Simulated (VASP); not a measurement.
# Si in VASP: single point with PBE

Aim: the single point of Si with PBE.

All numbers are computed with VASP 6.6.1; they aren't measurements. Logs are shortened: lines on timing, memory, paths and dates and some standing lists are left out, and cuts for length are marked.

## (1) The cell of the first run

The typed cell holds 1 atom: a = 2.532 Å, b = 2.532 Å, c = 2.532 Å, α = 90.00°, β = 90.00°, γ = 90.01°.

## (2) Single point, PBE

Contents of INCAR:

```
PREC = Accurate ; ENCUT = 520
EDIFF = 1E-6 ; ISMEAR = 0
SIGMA = 0.1 ; LREAL = F
LASPH = T ; NELM = 100
ALGO = Normal ; ISIF = 2
LWAVE = F ; LCHARG = F
GGA = PE ; NBANDS = 8
```

Contents of KPOINTS:

```
Automatic mesh
0
Gamma
  22 22 22
```

Contents of POSCAR:

```
Si
1.0
    1.7903884505     -1.7907461648      0.0229673600
    1.7903884505      1.7907461648      0.0229673600
   -0.0326132241      0.0000000000      2.5321344416
Si
1
Direct
    0.0000000000      0.0000000000      0.5000000000
```

Potentials or basis: VASP PAW PBE potentials, release 64 (Si).

Run with:

```
cat potpaw_PBE.64/Si/POTCAR > POTCAR
mpirun -np 1 vasp_std > vasp.out
```

OUTCAR:

```text
PREC = Accurate
   ENCUT = 520
   EDIFF = 1E-6
   ISMEAR = 0
   LREAL = F
   LASPH = T
   NELM = 100
   ISIF = 2
   GGA = PE

 ion  position               nearest neighbor table
   1  0.000  0.000  0.500-

  LATTYP: Found a base centered monoclinic cell.
 ALAT       =     3.5810715175
 B/A-ratio  =     1.0001175101
 C/A-ratio  =     0.7071471333
 COS(beta)  =    -0.0000515843

  Lattice vectors:

 A1 = (   1.7903884505,  -1.7907461648,   0.0229673600)
 A2 = (   1.7903884505,   1.7907461648,   0.0229673600)
 A3 = (  -0.0326132241,   0.0000000000,   2.5321344416)

Analysis of symmetry for initial positions (statically):
=====================================================================
 Subroutine PRICEL returns:
 Original cell was already a primitive cell.

 Routine SETGRP: Setting up the symmetry group for a
 base centered monoclinic supercell.

 Subroutine GETGRP returns: Found  4 space group operations
 (whereof  4 operations were pure point group operations)
 out of a pool of  4 trial point group operations.

The static configuration has the point symmetry C_2h.

Analysis of symmetry for dynamics (positions and initial velocities):
=====================================================================
 Subroutine PRICEL returns:
 Original cell was already a primitive cell.

 Routine SETGRP: Setting up the symmetry group for a
 base centered monoclinic supercell.

 Subroutine GETGRP returns: Found  4 space group operations
 (whereof  4 operations were pure point group operations)
 out of a pool of  4 trial point group operations.

The dynamic configuration has the point symmetry C_2h.

 Subroutine INISYM returns: Found  4 space group operations
 (whereof  4 operations are pure point group operations),
 and found     1 'primitive' translations

----------------------------------------------------------------------------------------

                                     Primitive cell

  volume of cell :      16.2394

  direct lattice vectors                    reciprocal lattice vectors
     1.790388451 -1.790746165  0.022967360     0.279222870 -0.279213218  0.003596317
     1.790388451  1.790746165  0.022967360     0.279222870  0.279213218  0.003596317
    -0.032613224  0.000000000  2.532134442    -0.005065301  0.000000000  0.394858499

  length of vectors
     2.532348738  2.532348738  2.532344458     0.394890322  0.394890322  0.394890987

[... 74 lines left out ...]
   LSORBIT =      F    spin-orbit coupling
   LASPH  =      T    aspherical Exc in radial PAW
   ENCUT  =  520.0 eV  38.22 Ry    6.18 a.u.   4.71  4.71  4.71*2*pi/ulx,y,z
   NELM   =    100;   NELMIN=  2; NELMDL= -5     # of ELM steps
   EDIFF  = 0.1E-05   stopping-criterion for ELM
   LREAL  =      F    real-space projection
   EDIFFG = 0.1E-04   stopping-criterion for IOM
   NSW    =      0    number of steps for IOM
   IBRION =     -1    ionic relax: 0-MD 1-quasi-New 2-CG
   NFREE  =      0    steps in history (QN), initial steepest desc. (CG)
   ISIF   =      2    stress and relaxation
   ISYM   =      2    0-nonsym 1-usesym 2-fastsym
   POTIM  = 0.5000    time-step for ionic-motion
   TEBEG  =    0.0;   TEEND  =   0.0 temperature during run
   PSTRESS=    0.0 pullay stress
   NELECT =       4.0000    total number of electrons
   NUPDOWN=      -1.0000    fix difference up-down
   EMIN   =  10.00;   EMAX   =-10.00  energy-range for DOS
   EFERMI =   0.00;   METHOD = LEGACY
   ISMEAR =     0;   SIGMA  =   0.10  broadening in eV -4-tet -1-fermi 0-gaus
   EFERMI_NEDOS =   21; number of points for ismear=-14 and -15
   IALGO  =     38    algorithm
   IMIX   =      4    mixing-type and parameters
     AMIX     =   0.40;   BMIX     =  1.00
     AMIX_MAG =   1.60;   BMIX_MAG =  1.00
  volume/ion in A,a.u.               =      16.24       109.59
  Fermi-wavevector in a.u.,A,eV,Ry     =   1.026215  1.939265 14.328521  1.053117
  Thomas-Fermi vector in A             =   2.160096
   LORBIT       =      0    0 simple, 1 ext, 2 COOP (PROOUT), +10 PAW based schemes
   GGA     = PE    functional components
   LHFCALC =     F    Hartree Fock is set to
   AEXX    =    0.0000 exact exchange contribution
   IVDW    =     0    specifies the selected vdW correction
   LEPSILON=     F    determine dielectric tensor
   LRPA    =     F    only Hartree local field effects (RPA)
 non-spin polarized calculation
 Gauss-broadening in eV      SIGMA  =   0.10
  energy-cutoff  :      520.00
  volume of cell :       16.24
 maximum number of plane-waves:       461
   NGX =  9   NGY =  9   NGZ =  9

 number of electron       4.0000000 magnetization

 Free energy of the ion-electron system (eV)
  ---------------------------------------------------
  ext. energy  EPLUGINS =         0.00000000
  ---------------------------------------------------
  free energy    TOTEN  =        -5.07335985 eV

  energy without entropy =       -5.07113045  energy(sigma->0) =       -5.07224515

 E-fermi :   8.2757     XC(G=0): -10.6052

 val. band max:        8.2691450723   @ k =   0.3636  -0.0000   0.5000
 cond. band min:       8.2835961306   @ k =   0.2273   0.0909   0.0000
 fundamental gap:      0.0144510583
 Fermi energy:         8.2756776491

 k-point     1 :       0.0000    0.0000    0.0000
  band No.  band energies     occupation
      1      -4.9366      2.00000
      2      15.6753      0.00000
      3      15.6753      0.00000
      4      15.8995      0.00000
      5      15.9001      0.00000
      6      15.9003      0.00000
      7      23.8809      0.00000
      8      32.9155      0.00000
[... 243 lines left out ...]
 k-point    24 :      -0.4545    0.0455   -0.0000
  band No.  band energies     occupation
      1      -0.6680      2.00000
      2       2.2096      2.00000
      3      17.2789      0.00000
      4      19.1257      0.00000
      5      19.8783      0.00000
      6      22.1717      0.00000
      7      23.0875      0.00000
      8      25.5237      0.00000

 [... further k-points ...]
[... 5 lines left out ...]
  --------------------------------------------------------------------------------------
  -------------------------------------------------------------------------------------
  Total       -0.0043981     -0.0049160     -0.0046392      0.0000000      0.0000000      0.0001175
  in kB       -0.4339182     -0.4850102     -0.4577064      0.0000000      0.0000000      0.0115911
  external PRESSURE =      -0.4588783 kB  Pullay stress =       0.0000000 kB

 VOLUME and BASIS-vectors are now :
 -----------------------------------------------------------------------------
  energy-cutoff  :      520.00
  volume of cell :       16.24
      direct lattice vectors                 reciprocal lattice vectors
     1.790388451 -1.790746165  0.022967360     0.279222870 -0.279213218  0.003596317
     1.790388451  1.790746165  0.022967360     0.279222870  0.279213218  0.003596317
    -0.032613224  0.000000000  2.532134442    -0.005065301  0.000000000  0.394858499

 POSITION                                       TOTAL-FORCE (eV/Angst)
 -----------------------------------------------------------------------------------
     -0.01631      0.00000      1.26607        -0.000000      0.000000      0.000000
 -----------------------------------------------------------------------------------
    total drift:                                0.000000      0.000000      0.000000

  FREE ENERGIE OF THE ION-ELECTRON SYSTEM (eV)
  ---------------------------------------------------
  free  energy   TOTEN  =        -5.0733598489 eV

  energy  without entropy=       -5.0711304478  energy(sigma->0) =       -5.07224515
```

Run time: 2.2 min. Hardware: 1 thread of AMD EPYC 9R14 (Zen 4), shared host; peak memory 0.36 GiB.

Results:

```yaml
Free_energy: -5.0734 eV
Pressure: 0.0 GPa
Band_gap_on_the_k_mesh: zero (band 2 reaches 15.68 eV, above the bottom of band 3 at 5.37 eV)
```
